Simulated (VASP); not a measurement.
# ZrHg (P4/mmm) in VASP: single point with PBEsol

Aim: the single point of ZrHg with PBEsol.

All numbers are computed with VASP 6.6.1; they aren't measurements. Logs are shortened: lines on timing, memory, paths and dates and some standing lists are left out, and cuts for length are marked.

**1. The cell of the first run**

The structure is tetragonal, space group P4/mmm (No. 123). Conventional cell: a = 3.118 Å, b = 3.118 Å, c = 4.225 Å, α = 90.00°, β = 90.00°, γ = 90.00°. Zr (site symmetry 4/mmm) has 8 Hg at 3.05 Å and 4 Zr at 3.12 Å as nearest neighbours. Around Hg (site symmetry 4/mmm) lie 8 Zr at 3.05 Å and 4 Hg at 3.12 Å.

**2. Single point, PBEsol (cell and atoms relaxed tightly for response)**

Contents of INCAR:

```
SYSTEM = ZrHg
  PREC = Accurate
  ENCUT = 520
  EDIFF = 1E-6
  ISMEAR = -1
  SIGMA = 0.15
  LREAL = .FALSE.
  LASPH = .TRUE.
  NELM = 80
  ALGO = Fast
  ISIF = 2
  LWAVE = .FALSE.
  LCHARG = .TRUE.
  GGA = PS
  LELF = .TRUE.
  LVHAR = .TRUE.
  NBANDS = 19
```

Contents of KPOINTS:

```
Automatic mesh
0
G
  14 14 10
  0 0 0
```

Contents of POSCAR:

```
ZrHg
1.0
    3.1180826756      0.0000000000      0.0000000000
    0.0000000000      3.1180826756      0.0000000000
    0.0000000000      0.0000000000      4.2249027932
Zr Hg
1 1
Direct
    0.5000000000      0.5000000000      0.5000000000
    0.0000000000      0.0000000000      0.0000000000
```

Potentials or basis: VASP PAW PBE potentials, release 64 (Zr_sv, Hg).

Command:

```sh
> cat potpaw_PBE.64/Zr_sv/POTCAR potpaw_PBE.64/Hg/POTCAR > POTCAR
> mpirun -np 1 vasp_std > vasp.out
```

OUTCAR:

```text
SYSTEM = ZrHg
   PREC = Accurate
   ENCUT = 520
   EDIFF = 1E-6
   ISMEAR = -1
   LREAL = .FALSE.
   LASPH = .TRUE.
   NELM = 80
   ISIF = 2
   GGA = PS

 ion  position               nearest neighbor table
   1  0.500  0.500  0.500-   2 3.05   2 3.05   2 3.05   2 3.05   2 3.05   2 3.05   2 3.05   2 3.05

   2  0.000  0.000  0.000-   1 3.05   1 3.05   1 3.05   1 3.05   1 3.05   1 3.05   1 3.05   1 3.05

  LATTYP: Found a simple tetragonal cell.
 ALAT       =     3.1180826756
 C/A-ratio  =     1.3549681752

  Lattice vectors:

 A1 = (   3.1180826756,   0.0000000000,   0.0000000000)
 A2 = (   0.0000000000,   3.1180826756,   0.0000000000)
 A3 = (   0.0000000000,   0.0000000000,   4.2249027932)

Analysis of symmetry for initial positions (statically):
=====================================================================
 Subroutine PRICEL returns:
 Original cell was already a primitive cell.

 Routine SETGRP: Setting up the symmetry group for a
 simple tetragonal supercell.

 Subroutine GETGRP returns: Found 16 space group operations
 (whereof 16 operations were pure point group operations)
 out of a pool of 16 trial point group operations.

The static configuration has the point symmetry D_4h.

Analysis of symmetry for dynamics (positions and initial velocities):
=====================================================================
 Subroutine PRICEL returns:
 Original cell was already a primitive cell.

 Routine SETGRP: Setting up the symmetry group for a
 simple tetragonal supercell.

 Subroutine GETGRP returns: Found 16 space group operations
 (whereof 16 operations were pure point group operations)
 out of a pool of 16 trial point group operations.

The dynamic configuration has the point symmetry D_4h.

 Subroutine INISYM returns: Found 16 space group operations
 (whereof 16 operations are pure point group operations),
 and found     1 'primitive' translations

----------------------------------------------------------------------------------------

                                     Primitive cell

  volume of cell :      41.0764

  direct lattice vectors                    reciprocal lattice vectors
     3.118082676  0.000000000  0.000000000     0.320709905  0.000000000  0.000000000
     0.000000000  3.118082676  0.000000000     0.000000000  0.320709905  0.000000000
     0.000000000  0.000000000  4.224902793     0.000000000  0.000000000  0.236691836

  length of vectors
     3.118082676  3.118082676  4.224902793     0.320709905  0.320709905  0.236691836

  position of ions in fractional coordinates (direct lattice)
     0.500000000  0.500000000  0.500000000
     0.000000000  0.000000000  0.000000000

  ion indices of the primitive-cell ions
   primitive index   ion index
                 1           1
                 2           2

----------------------------------------------------------------------------------------

 KPOINTS: Automatic mesh

Automatic generation of k-mesh.
 Grid dimensions read from file:
 generate k-points for:   14   14   10

 Generating k-lattice:

  Cartesian coordinates                     Fractional coordinates (reciprocal lattice)
     0.022907850  0.000000000  0.000000000     0.071428571  0.000000000  0.000000000
     0.000000000  0.022907850  0.000000000     0.000000000  0.071428571  0.000000000
     0.000000000  0.000000000  0.023669184     0.000000000  0.000000000  0.100000000

  Length of vectors
     0.022907850  0.022907850  0.023669184

  Shift w.r.t. Gamma in fractional coordinates (k-lattice)
     0.000000000  0.000000000  0.000000000

 Subroutine IBZKPT returns following result:
 ===========================================

 Found    216 irreducible k-points:

 Following reciprocal coordinates:
            Coordinates               Weight
  0.000000  0.000000  0.000000      1.000000
  0.071429  0.000000  0.000000      4.000000
  0.142857  0.000000  0.000000      4.000000
  0.214286  0.000000  0.000000      4.000000
  0.285714  0.000000  0.000000      4.000000
  0.357143  0.000000  0.000000      4.000000
[... 16 lines left out ...]
  0.285714  0.214286  0.000000      8.000000
  0.357143  0.214286  0.000000      8.000000
 [... further k-points ...]
   k-points           NKPTS =    216   k-points in BZ     NKDIM =    216   number of bands    NBANDS=     19
   number of dos      NEDOS =    301   number of ions     NIONS =      2
   total plane-waves  NPLWV =  18432
   dimension x,y,z NGX =    24 NGY =   24 NGZ =   32
   dimension x,y,z NGXF=    48 NGYF=   48 NGZF=   64
   ions per type =               1   1
   NGX,Y,Z   is equivalent  to a cutoff of  12.80, 12.80, 12.59 a.u.
   NGXF,Y,Z  is equivalent  to a cutoff of  25.59, 25.59, 25.18 a.u.
 SYSTEM =  ZrHg
   PREC   = accura    normal or accurate (medium, high low for compatibility)
   ISTART =      0    job   : 0-new  1-cont  2-samecut
   ICHARG =      2    charge: 1-file 2-atom 10-const
   ISPIN  =      1    spin polarized calculation?
   LNONCOLLINEAR =      F non collinear calculations
   LSORBIT =      F    spin-orbit coupling
   LASPH  =      T    aspherical Exc in radial PAW
   ENCUT  =  520.0 eV  38.22 Ry    6.18 a.u.   5.80  5.80  7.86*2*pi/ulx,y,z
   NELM   =     80;   NELMIN=  2; NELMDL= -5     # of ELM steps
   EDIFF  = 0.1E-05   stopping-criterion for ELM
   LREAL  =      F    real-space projection
   EDIFFG = 0.1E-04   stopping-criterion for IOM
   NSW    =      0    number of steps for IOM
   IBRION =     -1    ionic relax: 0-MD 1-quasi-New 2-CG
   NFREE  =      0    steps in history (QN), initial steepest desc. (CG)
   ISIF   =      2    stress and relaxation
   ISYM   =      2    0-nonsym 1-usesym 2-fastsym
   POTIM  = 0.5000    time-step for ionic-motion
   TEBEG  =    0.0;   TEEND  =   0.0 temperature during run
   PSTRESS=    0.0 pullay stress
   NELECT =      24.0000    total number of electrons
   NUPDOWN=      -1.0000    fix difference up-down
   EMIN   =  10.00;   EMAX   =-10.00  energy-range for DOS
   EFERMI =   0.00;   METHOD = LEGACY
   ISMEAR =    -1;   SIGMA  =   0.15  broadening in eV -4-tet -1-fermi 0-gaus
   EFERMI_NEDOS =   21; number of points for ismear=-14 and -15
   IALGO  =     68    algorithm
   IMIX   =      4    mixing-type and parameters
     AMIX     =   0.40;   BMIX     =  1.00
     AMIX_MAG =   1.60;   BMIX_MAG =  1.00
  volume/ion in A,a.u.               =      20.54       138.60
  Fermi-wavevector in a.u.,A,eV,Ry     =   1.368615  2.586307 25.485163  1.873107
  Thomas-Fermi vector in A             =   2.494563
   LORBIT       =      0    0 simple, 1 ext, 2 COOP (PROOUT), +10 PAW based schemes
   GGA     = PS    functional components
   LHFCALC =     F    Hartree Fock is set to
   AEXX    =    0.0000 exact exchange contribution
   IVDW    =     0    specifies the selected vdW correction
   LEPSILON=     F    determine dielectric tensor
   LRPA    =     F    only Hartree local field effects (RPA)
 non-spin polarized calculation
 RMM-DIIS sequential band-by-band and
  energy-cutoff  :      520.00
  volume of cell :       41.08
 maximum number of plane-waves:      1124
 NGX is ok and might be reduce to    24
   NGX = 11   NGY = 11   NGZ = 15

 number of electron      24.0000000 magnetization

 Free energy of the ion-electron system (eV)
  ---------------------------------------------------
  ext. energy  EPLUGINS =         0.00000000
  ---------------------------------------------------
  free energy    TOTEN  =       -10.32529114 eV

  energy without entropy =      -10.18778808  energy(sigma->0) =      -10.25653961

 E-fermi :   7.1510     XC(G=0): -11.8419

 val. band max:        7.1507662608   @ k =   0.2857   0.1429   0.0000
 cond. band min:       7.1517007699   @ k =   0.2857   0.0714   0.4000
 fundamental gap:      0.0009345091
 Fermi energy:         7.1509934136

 k-point     1 :       0.0000    0.0000    0.0000
  band No.  band energies     occupation
      1     -41.6741      2.00000
      2     -19.8560      2.00000
      3     -19.3544      2.00000
      4     -19.3544      2.00000
      5      -1.8453      2.00000
      6      -1.1825      2.00000
[... 11 lines left out ...]
     18      15.1639      0.00000
     19      15.5937      0.00000

 k-point     2 :       0.0714    0.0000    0.0000
  band No.  band energies     occupation
      1     -41.6708      2.00000
      2     -19.8526      2.00000
      3     -19.3900      2.00000
      4     -19.3515      2.00000
      5      -1.7454      2.00000
      6      -1.1399      2.00000
[... 11 lines left out ...]
     18      15.4568      0.00000
     19      16.1646      0.00000

 k-point     3 :       0.1429    0.0000    0.0000
  band No.  band energies     occupation
      1     -41.6617      2.00000
      2     -19.8429      2.00000
      3     -19.4884      2.00000
      4     -19.3434      2.00000
      5      -1.4871      2.00000
      6      -0.9832      2.00000
[... 11 lines left out ...]
     18      16.1874      0.00000
     19      16.4372      0.00000

 k-point     4 :       0.2143    0.0000    0.0000
  band No.  band energies     occupation
      1     -41.6485      2.00000
      2     -19.8288      2.00000
      3     -19.6278      2.00000
      4     -19.3316      2.00000
      5      -1.2379      2.00000
      6      -0.5886      2.00000
[... 11 lines left out ...]
     18      16.3644      0.00000
     19      17.1662      0.00000

 k-point     5 :       0.2857    0.0000    0.0000
  band No.  band energies     occupation
      1     -41.6338      2.00000
      2     -19.8131      2.00000
      3     -19.7789      2.00000
      4     -19.3184      2.00000
      5      -1.0888      2.00000
      6      -0.3463      2.00000
[... 11 lines left out ...]
     18      16.0659      0.00000
     19      18.3122      0.00000
[... 334 lines left out ...]
      2     -20.0152      2.00000
      3     -19.7698      2.00000
      4     -19.4196      2.00000
      5      -0.5957      2.00000
      6      -0.5949      2.00000
[... 11 lines left out ...]
     18      17.4754      0.00000
     19      17.5378      0.00000

 k-point    22 :       0.2143    0.2143    0.0000
  band No.  band energies     occupation
      1     -41.6234      2.00000
      2     -19.7995      2.00000
      3     -19.6097      2.00000
      4     -19.5852      2.00000
      5      -0.5457      2.00000
      6      -0.4785      2.00000
[... 11 lines left out ...]
     18      14.1174      0.00000
     19      17.5413      0.00000

 k-point    23 :       0.2857    0.2143    0.0000
  band No.  band energies     occupation
      1     -41.6089      2.00000
      2     -19.7827      2.00000
      3     -19.7456      2.00000
      4     -19.5791      2.00000
      5      -0.5121      2.00000
      6      -0.4226      2.00000
[... 11 lines left out ...]
     18      14.7929      0.00000
     19      17.4965      0.00000

 k-point    24 :       0.3571    0.2143    0.0000
  band No.  band energies     occupation
      1     -41.5958      2.00000
      2     -19.8749      2.00000
      3     -19.7675      2.00000
      4     -19.5639      2.00000
      5      -0.5417      2.00000
      6      -0.5407      2.00000
[... 11 lines left out ...]
     18      15.4992      0.00000
     19      17.3071      0.00000

 [... further k-points ...]

------------------------ aborting loop because EDIFF is reached ----------------------------------------

  FORCE on cell =-STRESS in cart. coord.  units (eV):
  Direction    XX          YY          ZZ          XY          YZ          ZX
  --------------------------------------------------------------------------------------
  -------------------------------------------------------------------------------------
  Total        0.1038305      0.1038305      0.0933787      0.0000000     -0.0000000      0.0000000
  in kB        4.0498936      4.0498936      3.6422237      0.0000000     -0.0000000      0.0000000
  external PRESSURE =       3.9140036 kB  Pullay stress =       0.0000000 kB

 VOLUME and BASIS-vectors are now :
 -----------------------------------------------------------------------------
  energy-cutoff  :      520.00
  volume of cell :       41.08
      direct lattice vectors                 reciprocal lattice vectors
     3.118082676  0.000000000  0.000000000     0.320709905  0.000000000  0.000000000
     0.000000000  3.118082676  0.000000000     0.000000000  0.320709905  0.000000000
     0.000000000  0.000000000  4.224902793     0.000000000  0.000000000  0.236691836

 POSITION                                       TOTAL-FORCE (eV/Angst)
 -----------------------------------------------------------------------------------
      1.55904      1.55904      2.11245         0.000000      0.000000      0.000000
      0.00000      0.00000      0.00000         0.000000      0.000000      0.000000
 -----------------------------------------------------------------------------------
    total drift:                                0.000000      0.000000     -0.000000

  FREE ENERGIE OF THE ION-ELECTRON SYSTEM (eV)
  ---------------------------------------------------
  free  energy   TOTEN  =       -10.3252911352 eV

  energy  without entropy=      -10.1877880763  energy(sigma->0) =      -10.25653961
```

Wall time 83 s (1 thread of Intel Xeon Platinum 8488C (Sapphire Rapids), shared host); peak memory 0.28 GiB.

Results:

```
Free energy            : -10.3253 eV
Pressure               : 0.4 GPa
Band gap on the k mesh : none (metal or under the smearing width)
```

Caveat: the PAW data sets were made with another functional, which shifts forces and pressure a little. The run has no spin-orbit coupling, so splittings on Hg are missing.
